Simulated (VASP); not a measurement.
# Lattice of Sr3Ru2O7 across functionals and dispersion corrections, part 3 of 4

How close do the usual functionals, with and without dispersion, come to the cell of Sr3Ru2O7? The start is a cell from a database of measured crystal structures.

VASP 6.6.1, plane waves and PAW; the level of theory is named at each step.

Still holding for the runs below: This run has no spin polarisation, although Ru can carry a moment.

So far. Step 3 (Relaxation with PBEsol): It ends at 12.77 Å³/atom, -1.4 % from the start, with -0.02 GPa left. The conventional cell has a = 3.850 and c = 20.679 Å. Step 4 (Relaxation with r2SCAN): It ends at 13.03 Å³/atom, +0.5 % from the start, with 0.00 GPa left. The conventional cell has a = 3.874 and c = 20.837 Å.

## 5. Relaxation with r2SCAN + rVV10

This step: r2SCAN with rVV10, no spin polarisation; plane waves and PAW (Sr_sv, Ru_pv, O) (VASP 6.6.1).

LUSE_VDW switches on a nonlocal correlation term for dispersion.

Contents of INCAR:

```
SYSTEM = Sr3Ru2O7
PREC = Accurate
ENCUT = 560
EDIFF = 1E-06
NELM = 100
ISMEAR = -1
SIGMA = 0.05
LREAL = .FALSE.
ALGO = Normal
METAGGA = R2SCAN
LUSE_VDW = .TRUE.
IVDW_NL = 2
BPARAM = 11.95
CPARAM = 0.0093
LASPH = .TRUE.
NBANDS = 62
LORBIT = 11
LWAVE = .FALSE.
LCHARG = .FALSE.
KPAR = 8
IBRION = 2
NSW = 60
ISIF = 3
EDIFFG = -0.01
```

Contents of POSCAR:

```
Sr3Ru2O7
1.0
    0.0000000000     -3.8903000000      0.0000000000
   -3.8903000000      0.0000000000      0.0000000000
    1.9451500000     -1.9451500000    -10.2759950000
Sr Ru O
3 2 7
Direct
    0.5000000000      0.5000000000      0.0000000000
    0.3144000000      0.6856000000      0.3712000000
    0.6856000000      0.3144000000      0.6288000000
    0.0972000000      0.9028000000      0.8056000000
    0.9028000000      0.0972000000      0.1944000000
    0.0000000000      0.0000000000      0.0000000000
    0.1952000000      0.8048000000      0.6096000000
    0.8048000000      0.1952000000      0.3904000000
    0.5961000000      0.9039000000      0.8078000000
    0.0961000000      0.4039000000      0.8078000000
    0.4039000000      0.0961000000      0.1922000000
    0.9039000000      0.5961000000      0.1922000000
```

Contents of KPOINTS:

```
Automatic mesh
0
Gamma
5 5 5
0 0 0
```

The projector-augmented-wave data sets are Sr_sv, Ru_pv and O (PBE family, release 64).

On the command line:

```sh
$ mpirun -np 8 vasp_std
```

The program printed:

```text
[banner, memory and clock lines left out]
running    8 mpi-ranks, on    1 nodes
[...]
[... a notice as in an earlier step ...]

|                                                                             |
|               ----> ADVICE to this user running VASP <----                  |
|                                                                             |
|     You have switched on vdW-DFT.                                           |
|     This routine was written and supplied by Jiri Klimes. We recommend      |
|     that you carefully read and cite the following publications:            |
|       J. Klimes, D.R. Bowler, A. Michelides                                 |
|          J. Phys.: Cond Matt. 22 022201 (2010)                              |
|       J. Klimes, D.R. Bowler, A. Michelides                                 |
|          Phys. Rev. B. 83, 195131 (2011)                                    |
|     and references therein.                                                 |
[...]
Total rVV10 correction in eV:      2.3517662   101.4735611
Total rVV10 correction in eV:      2.3517558   101.4735611
Total rVV10 correction in eV:      2.3517558   101.4735611
Total rVV10 correction in eV:      2.3517558   101.4735611
Total rVV10 correction in eV:      2.3517558   101.4735611
Total rVV10 correction in eV:      2.3517558   101.4735611
Total rVV10 correction in eV:      2.3517558   101.4735611
Total rVV10 correction in eV:      2.3517558   101.4735611
Total rVV10 correction in eV:      2.3517558   101.4735611
   1 F= -.16185205E+03 E0= -.16180022E+03  d E =-.161852E+03
[... from here on, the cycles between the ionic steps are left out ...]
   2 F= -.16189380E+03 E0= -.16184306E+03  d E =-.417497E-01
   3 F= -.16189383E+03 E0= -.16184302E+03  d E =-.417848E-01
   4 F= -.16189784E+03 E0= -.16184687E+03  d E =-.400433E-02
   5 F= -.16189878E+03 E0= -.16184769E+03  d E =-.494335E-02
   6 F= -.16190113E+03 E0= -.16185006E+03  d E =-.234899E-02
   7 F= -.16190413E+03 E0= -.16185313E+03  d E =-.535370E-02
   8 F= -.16190418E+03 E0= -.16185325E+03  d E =-.545950E-04
 trial-energy change:   -0.000055  1 .order   -0.000053   -0.000106    0.000000
 step:   0.5423(harm=  0.5423)  dis= 0.00029  next Energy=  -161.904183 (dE=-0.526E-04)
 reached required accuracy - stopping structural energy minimisation
```

The job ended after 35 min (8 MPI ranks of AMD EPYC 7R43, shared host; peak memory 5.4 GiB).

From OUTCAR (step 5):

```text
  Total        0.0247623      0.0247623     -0.0150908      0.0000000      0.0000000      0.0000000
  in kB        0.2558968      0.2558968     -0.1559503      0.0000000      0.0000000      0.0000000
  external PRESSURE =       0.1186144 kB  Pullay stress =       0.0000000 kB

 POSITION                                       TOTAL-FORCE (eV/Angst)
 -----------------------------------------------------------------------------------
     -1.93213     -1.93213     -0.00000         0.000000     -0.000000      0.000000
     -1.93213     -1.93213     -3.86074        -0.000000      0.000000      0.006392
      0.00000     -3.86427     -6.52176        -0.000000      0.000000     -0.006392
     -1.93213     -1.93213     -8.33235         0.000000     -0.000000      0.004434
      0.00000     -3.86427     -2.05015        -0.000000      0.000000     -0.004434
     -0.00000     -3.86427     -0.00000         0.000000     -0.000000      0.000000
     -1.93213     -1.93213     -6.29804        -0.000000      0.000000      0.007723
      0.00000     -3.86427     -4.08446        -0.000000      0.000000     -0.007723
     -1.93213     -3.86427     -8.35298         0.000000     -0.000000     -0.001819
      0.00000     -1.93213     -8.35298         0.000000     -0.000000     -0.001819
      0.00000     -1.93213     -2.02952        -0.000000      0.000000      0.001819
     -1.93213     -3.86427     -2.02952        -0.000000      0.000000      0.001819
 -----------------------------------------------------------------------------------
    total drift:                               -0.000000     -0.000000     -0.000000

  FREE ENERGIE OF THE ION-ELECTRON SYSTEM (eV)
  ---------------------------------------------------
  free  energy   TOTEN  =      -161.9041845699 eV

  energy  without entropy=     -161.8023091036  energy(sigma->0) =     -161.85324684

[... 2 parts as in an earlier step ...]

[... 2 further parts left out ...]
[key lines of the parts left out:]
E-fermi :   5.3921
```

The steps of the relaxation:

```csv
step,energy less that of the first step (eV),largest force (eV/Å),pressure (GPa),volume (Å³)
1,0.0000,0.4164,-0.22,155.52
2,-0.0418,0.1584,0.02,155.11
3,-0.0418,0.1545,0.03,155.10
4,-0.0458,0.1198,0.00,155.13
5,-0.0467,0.1812,-0.02,155.15
6,-0.0491,0.1321,-0.04,155.15
7,-0.0521,0.0088,-0.12,155.16
8,-0.0521,0.0077,0.01,155.04
```

```csv
"conventional cell, symmetrised",before,after,change
a (Å),3.890,3.864,-0.7 %
b (Å),3.890,3.864,-0.7 %
c (Å),20.552,20.765,+1.0 %
volume (Å³/atom),12.96,12.92,-0.3 %
```

The atoms that moved most (Å, as changes of fractional coordinates times the final cell):

```csv
atom,dx,dy,dz,length
O10,0.000,0.000,0.034,0.034
O9,0.000,0.000,0.034,0.034
O12,0.000,0.000,-0.034,0.034
O11,0.000,0.000,-0.034,0.034
Ru5,0.000,0.000,-0.032,0.032
Ru4,0.000,0.000,0.032,0.032
O7,0.000,0.000,0.031,0.031
O8,0.000,0.000,-0.031,0.031
```

The relaxed structure:

```
Sr Ru O
1.0
     0.00000   -3.86427    0.00000
    -3.86427    0.00000    0.00000
     1.93213   -1.93213  -10.38250
Sr Ru O
3 2 7
Direct
  0.50000 0.50000 0.00000
  0.31407 0.68593 0.37185
  0.68593 0.31407 0.62815
  0.09873 0.90127 0.80254
  0.90127 0.09873 0.19746
  0.00000 0.00000 0.00000
  0.19670 0.80330 0.60660
  0.80330 0.19670 0.39340
  0.59774 0.90226 0.80453
  0.09774 0.40226 0.80453
  0.40226 0.09774 0.19547
  0.90226 0.59774 0.19547
```

It ends at 12.92 Å³/atom, -0.3 % from the start, with 0.01 GPa left. The conventional cell has a = 3.864 and c = 20.765 Å. Against plain r2SCAN, the dispersion term moves a by -0.3 % and c by -0.3 %.

## 6. Relaxation with PBEsol + D3(BJ)

This step: PBEsol with D3(BJ), no spin polarisation; plane waves and PAW (Sr_sv, Ru_pv, O) (VASP 6.6.1).

A dispersion term adds the long-range attraction that semilocal functionals lack. D3 with Becke-Johnson damping keeps a finite attraction at short range.

Changes to INCAR since step 5:

```diff
@@ -9,9 +9,6 @@
 ALGO = Normal
-METAGGA = R2SCAN
-LUSE_VDW = .TRUE.
-IVDW_NL = 2
-BPARAM = 11.95
-CPARAM = 0.0093
+GGA = PS
+IVDW = 12
+NBANDS = 62
 LASPH = .TRUE.
-NBANDS = 62
 LORBIT = 11
```

POSCAR is that of step 5.

KPOINTS is that of step 5.

On the command line:

```sh
$ mpirun -np 8 vasp_std
```

The program printed:

```text
[... set-up lines as in an earlier step ...]
 entering main loop
       N       E                     dE             d eps       ncg     rms          rms(c)
[... 16 cycles as in an earlier step ...]
   1 F= -.89508548E+02 E0= -.89453868E+02  d E =-.895085E+02
[... from here on, the cycles between the ionic steps are left out ...]
   2 F= -.89553806E+02 E0= -.89504898E+02  d E =-.452585E-01
   3 F= -.89614557E+02 E0= -.89564739E+02  d E =-.106009E+00
   4 F= -.89631565E+02 E0= -.89580579E+02  d E =-.170075E-01
   5 F= -.89631762E+02 E0= -.89580554E+02  d E =-.172045E-01
   6 F= -.89636815E+02 E0= -.89585500E+02  d E =-.505353E-02
   7 F= -.89637962E+02 E0= -.89586568E+02  d E =-.620005E-02
   8 F= -.89641105E+02 E0= -.89590030E+02  d E =-.314371E-02
   9 F= -.89641777E+02 E0= -.89590939E+02  d E =-.381557E-02
  10 F= -.89642293E+02 E0= -.89591427E+02  d E =-.515309E-03
  11 F= -.89642419E+02 E0= -.89591532E+02  d E =-.641282E-03
  12 F= -.89642546E+02 E0= -.89591688E+02  d E =-.127183E-03
  13 F= -.89642553E+02 E0= -.89591691E+02  d E =-.134607E-03
[...]
reached required accuracy - stopping structural energy minimisation
```

Elapsed: 7.3 min, on 8 MPI ranks; peak memory 3.2 GiB.

OUTCAR, selected parts (step 6):

```text
 Edisp (eV)   -2.88689

 Edisp (eV)   -2.88670

  Total       0.01751     0.01751     0.01590     0.00000     0.00000    -0.00000
  in kB       0.18647     0.18647     0.16938     0.00000     0.00000    -0.00000
  external pressure =        0.18 kB  Pullay stress =        0.00 kB

 POSITION                                       TOTAL-FORCE (eV/Angst)
 -----------------------------------------------------------------------------------
     -1.91457     -1.91457      0.00000        -0.000000      0.000000     -0.000000
     -1.91457     -1.91457     -3.81789        -0.000000      0.000000     -0.006475
      0.00000     -3.82914     -6.44021         0.000000     -0.000000      0.006475
     -1.91457     -1.91457     -8.22791        -0.000000      0.000000     -0.008558
      0.00000     -3.82914     -2.03018         0.000000     -0.000000      0.008558
     -0.00000     -0.00000      0.00000        -0.000000      0.000000     -0.000000
     -1.91457     -1.91457     -6.21155         0.000000     -0.000000     -0.003216
      0.00000     -3.82914     -4.04655        -0.000000      0.000000      0.003216
     -1.91457     -3.82914     -8.25213        -0.000000     -0.000000      0.004940
      0.00000     -1.91457     -8.25213         0.000000     -0.000000      0.004940
      0.00000     -1.91457     -2.00596         0.000000      0.000000     -0.004940
     -1.91457     -3.82914     -2.00596        -0.000000     -0.000000     -0.004940
 -----------------------------------------------------------------------------------
    total drift:                               -0.000000     -0.000000     -0.000000

  FREE ENERGIE OF THE ION-ELECTRON SYSTEM (eV)
  ---------------------------------------------------
  free  energy   TOTEN  =       -89.6425532034 eV

  energy  without entropy=      -89.5408292057  energy(sigma->0) =      -89.59169120

[... 2 parts as in an earlier step ...]

[... 2 further parts left out ...]
[key lines of the parts left out:]
E-fermi :   5.8302
```

It ends at 12.53 Å³/atom, -3.3 % from the start, with 0.02 GPa left. The conventional cell has a = 3.829 and c = 20.516 Å. Against plain PBEsol, the dispersion term moves a by -0.6 % and c by -0.8 %.

## 7. Relaxation with optB86b-vdW

This step: optB86b-vdW, no spin polarisation; plane waves and PAW (Sr_sv, Ru_pv, O) (VASP 6.6.1).

optB86b-vdW pairs nonlocal correlation with a less repulsive exchange of B86b form.

Changes to INCAR since step 6:

```diff
@@ -9,6 +9,9 @@
 ALGO = Normal
-GGA = PS
-IVDW = 12
+GGA = MK
+AGGAC = 0
+LUSE_VDW = .TRUE.
+PARAM1 = 0.1234
+PARAM2 = 1
+LASPH = .TRUE.
 NBANDS = 62
-LASPH = .TRUE.
 LORBIT = 11
```

POSCAR is that of step 6.

KPOINTS is that of step 6.

On the command line:

```sh
$ mpirun -np 8 vasp_std
```

The program printed:

```text
[banner, memory and clock lines left out]
running    8 mpi-ranks, on    1 nodes
[...]
[... a notice as in an earlier step ...]

 [... a notice as in an earlier step ...]

 [... a notice as in an earlier step ...]

 LDA part: xc-table for (Slater+PW92), standard interpolation
 POSCAR, INCAR and KPOINTS ok, starting setup
[...]
entering main loop
       N       E                     dE             d eps       ncg     rms          rms(c)
DAV:   1     0.931810810307E+03    0.93181E+03   -0.58998E+04  2232   0.172E+03
DAV:   2    -0.306448858197E+01   -0.93488E+03   -0.90050E+03  2476   0.439E+02
DAV:   3    -0.743458846265E+02   -0.71281E+02   -0.70582E+02  3212   0.114E+02
DAV:   4    -0.761758182536E+02   -0.18299E+01   -0.18246E+01  3080   0.159E+01
[...]
DAV:  14    -0.594514398079E+02   -0.29673E-05   -0.45049E-05  3504   0.332E-02    0.197E-02
DAV:  15    -0.594514492666E+02   -0.94587E-05   -0.12118E-05  2478   0.152E-02    0.895E-03
DAV:  16    -0.594514498932E+02   -0.62659E-06   -0.36204E-06  2224   0.831E-03
   1 F= -.59451450E+02 E0= -.59397383E+02  d E =-.594514E+02
[... from here on, the cycles between the ionic steps are left out ...]
   2 F= -.59492778E+02 E0= -.59439730E+02  d E =-.413284E-01
   3 F= -.59493421E+02 E0= -.59440617E+02  d E =-.419715E-01
   4 F= -.59500321E+02 E0= -.59447186E+02  d E =-.689954E-02
   5 F= -.59501050E+02 E0= -.59448060E+02  d E =-.762852E-02
   6 F= -.59504331E+02 E0= -.59451463E+02  d E =-.328114E-02
   7 F= -.59508327E+02 E0= -.59455769E+02  d E =-.727708E-02
   8 F= -.59508010E+02 E0= -.59455184E+02  d E =0.316549E-03
   9 F= -.59508856E+02 E0= -.59456181E+02  d E =-.528744E-03
  10 F= -.59508926E+02 E0= -.59456149E+02  d E =-.704191E-04
 trial-energy change:   -0.000070  1 .order   -0.000074   -0.000231    0.000083
 step:   0.9570(harm=  0.9570)  dis= 0.00079  next Energy=   -59.508941 (dE=-0.849E-04)
 reached required accuracy - stopping structural energy minimisation
```

It took 22 min on 8 MPI ranks; peak memory 6.2 GiB.

OUTCAR, selected parts (step 7):

```text
  Total        0.0792867      0.0792867      0.0083285      0.0000000     -0.0000000      0.0000000
  in kB        0.8134043      0.8134043      0.0854423      0.0000000     -0.0000000      0.0000000
  external PRESSURE =       0.5707503 kB  Pullay stress =       0.0000000 kB

 POSITION                                       TOTAL-FORCE (eV/Angst)
 -----------------------------------------------------------------------------------
      0.00000     -3.87351    -10.40864        -0.000000      0.000000     -0.000000
     -1.93676     -1.93676     -3.87008         0.000000     -0.000000     -0.005182
      0.00000     -3.87351     -6.53857        -0.000000      0.000000      0.005182
     -1.93676     -1.93676     -8.35119         0.000000     -0.000000      0.000610
      0.00000     -3.87351     -2.05745        -0.000000      0.000000     -0.000610
     -1.93676     -1.93676    -10.40864        -0.000000     -0.000000     -0.000000
     -1.93676     -1.93676     -6.30868        -0.000000      0.000000     -0.006108
      0.00000     -3.87351     -4.09996        -0.000000      0.000000      0.006108
     -1.93676     -3.87351     -8.37415         0.000000     -0.000000      0.001923
      0.00000     -1.93676     -8.37415         0.000000     -0.000000      0.001923
      0.00000     -1.93676     -2.03450        -0.000000      0.000000     -0.001923
     -1.93676     -3.87351     -2.03450        -0.000000      0.000000     -0.001923
 -----------------------------------------------------------------------------------
    total drift:                                0.000000     -0.000000     -0.000000

  FREE ENERGIE OF THE ION-ELECTRON SYSTEM (eV)
  ---------------------------------------------------
  free  energy   TOTEN  =       -59.5089261856 eV

  energy  without entropy=      -59.4033719180  energy(sigma->0) =      -59.45614905

[... 2 parts as in an earlier step ...]

[... 2 further parts left out ...]
[key lines of the parts left out:]
E-fermi :   5.4132
```

It ends at 13.01 Å³/atom, +0.4 % from the start, with 0.06 GPa left. The conventional cell has a = 3.874 and c = 20.817 Å.

## 8. Relaxation with BLYP + D3(BJ)

This step: BLYP with D3(BJ), no spin polarisation; plane waves and PAW (Sr_sv, Ru_pv, O) (VASP 6.6.1).

BLYP comes from molecular chemistry and underbinds dense solids.

Changes to INCAR since step 7:

```diff
@@ -9,9 +9,14 @@
 ALGO = Normal
-GGA = MK
-AGGAC = 0
-LUSE_VDW = .TRUE.
-PARAM1 = 0.1234
-PARAM2 = 1
+GGA = B5
+ALDAX = 1
+AGGAX = 1
+AGGAC = 1
+ALDAC = 0
+IVDW = 12
+VDW_S6 = 1
+VDW_S8 = 2.6996
+VDW_A1 = 0.4298
+VDW_A2 = 4.2359
+NBANDS = 62
 LASPH = .TRUE.
-NBANDS = 62
 LORBIT = 11
```

POSCAR is that of step 7.

KPOINTS is that of step 7.

On the command line:

```sh
$ mpirun -np 8 vasp_std
```

The program printed:

```text
[banner, memory and clock lines left out]
running    8 mpi-ranks, on    1 nodes
[...]
[... a notice as in an earlier step ...]

 [... a notice as in an earlier step ...]

 LDA part: xc-table for (Slater(with rela. corr.)+VWN5), standard interpolation
 POSCAR, INCAR and KPOINTS ok, starting setup
[...]
entering main loop
       N       E                     dE             d eps       ncg     rms          rms(c)
DAV:   1     0.920439239614E+03    0.92044E+03   -0.59172E+04  2232   0.172E+03
DAV:   2    -0.227859002086E+02   -0.94323E+03   -0.90893E+03  2492   0.441E+02
DAV:   3    -0.940966380231E+02   -0.71311E+02   -0.70639E+02  3196   0.114E+02
DAV:   4    -0.958774759910E+02   -0.17808E+01   -0.17758E+01  3120   0.158E+01
[...]
DAV:  14    -0.765759474206E+02    0.20272E-05   -0.54077E-05  3416   0.364E-02    0.188E-02
DAV:  15    -0.765759505103E+02   -0.30897E-05   -0.82402E-06  2450   0.131E-02    0.878E-03
DAV:  16    -0.765759504900E+02    0.20280E-07   -0.25158E-06  2016   0.819E-03
   1 F= -.83240900E+02 E0= -.83187118E+02  d E =-.832409E+02
[... from here on, the cycles between the ionic steps are left out ...]
   2 F= -.83287027E+02 E0= -.83232079E+02  d E =-.461267E-01
   3 F= -.83324133E+02 E0= -.83270531E+02  d E =-.832329E-01
   4 F= -.83339982E+02 E0= -.83286177E+02  d E =-.158491E-01
   5 F= -.83340935E+02 E0= -.83286728E+02  d E =-.168021E-01
   6 F= -.83346231E+02 E0= -.83292086E+02  d E =-.529578E-02
   7 F= -.83350405E+02 E0= -.83296415E+02  d E =-.947013E-02
   8 F= -.83351303E+02 E0= -.83297313E+02  d E =-.897873E-03
   9 F= -.83351981E+02 E0= -.83297989E+02  d E =-.157622E-02
  10 F= -.83352448E+02 E0= -.83298580E+02  d E =-.466641E-03
 trial-energy change:   -0.000467  1 .order   -0.000469   -0.000894   -0.000043
 step:   1.3476(harm=  1.3476)  dis= 0.00393  next Energy=   -83.352451 (dE=-0.470E-03)
 reached required accuracy - stopping structural energy minimisation
```

Wall time 12 min (8 MPI ranks); peak memory 3.2 GiB; 1.7 h of CPU time.

Parts of OUTCAR (step 8):

```text
 Edisp (eV)   -6.52468

 Edisp (eV)   -6.52574

  Total       0.05454     0.05454     0.02621     0.00000     0.00000     0.00000
  in kB       0.55060     0.55060     0.26459     0.00000     0.00000     0.00000
  external pressure =        0.46 kB  Pullay stress =        0.00 kB

 POSITION                                       TOTAL-FORCE (eV/Angst)
 -----------------------------------------------------------------------------------
     -1.94803     -1.94803     -0.00000         0.000000      0.000000     -0.000000
     -1.94803     -1.94803     -3.90382         0.000000     -0.000000      0.007168
      0.00000     -3.89606     -6.55204         0.000000     -0.000000     -0.007168
     -1.94803     -1.94803     -8.38527         0.000000     -0.000000     -0.007626
      0.00000     -3.89606     -2.07059         0.000000     -0.000000      0.007626
      0.00000     -0.00000     -0.00000        -0.000000      0.000000     -0.000000
     -1.94803     -1.94803     -6.32425         0.000000     -0.000000      0.000138
      0.00000     -3.89606     -4.13161         0.000000     -0.000000     -0.000138
     -1.94803     -3.89606     -8.40589         0.000000     -0.000000      0.002033
      0.00000     -1.94803     -8.40589         0.000000     -0.000000      0.002033
      0.00000     -1.94803     -2.04997        -0.000000      0.000000     -0.002033
     -1.94803     -3.89606     -2.04997        -0.000000      0.000000     -0.002033
 -----------------------------------------------------------------------------------
    total drift:                               -0.000000      0.000000      0.000000

  FREE ENERGIE OF THE ION-ELECTRON SYSTEM (eV)
  ---------------------------------------------------
  free  energy   TOTEN  =       -83.3524478629 eV

  energy  without entropy=      -83.2447120570  energy(sigma->0) =      -83.29857996

[... 2 parts as in an earlier step ...]

[... 2 further parts left out ...]
[key lines of the parts left out:]
E-fermi :   5.7068
```

It ends at 13.23 Å³/atom, +2.1 % from the start, with 0.05 GPa left. The conventional cell has a = 3.896 and c = 20.912 Å.

(Part 3 of 4 ends here.)

[Lines on the potential files, build, host, timing and source positions are cut from VASP's logs without a mark.]

[Logs are printed without paths, hosts, clocks, repeated set-up lines and the standing remarks that a program may print on its own settings, such as how far it seeks lower states.]

[Hosts, paths, dates, database ids (printed as entryN), source tags and the programs' standing remarks are cut or masked in the printed files.]

[A measured line is paired with the nearest computed mode of its activity, which favours agreement.]

[In band tables of VASP the shares of atoms and orbitals are scaled to a sum of 1 inside the atoms' spheres.]
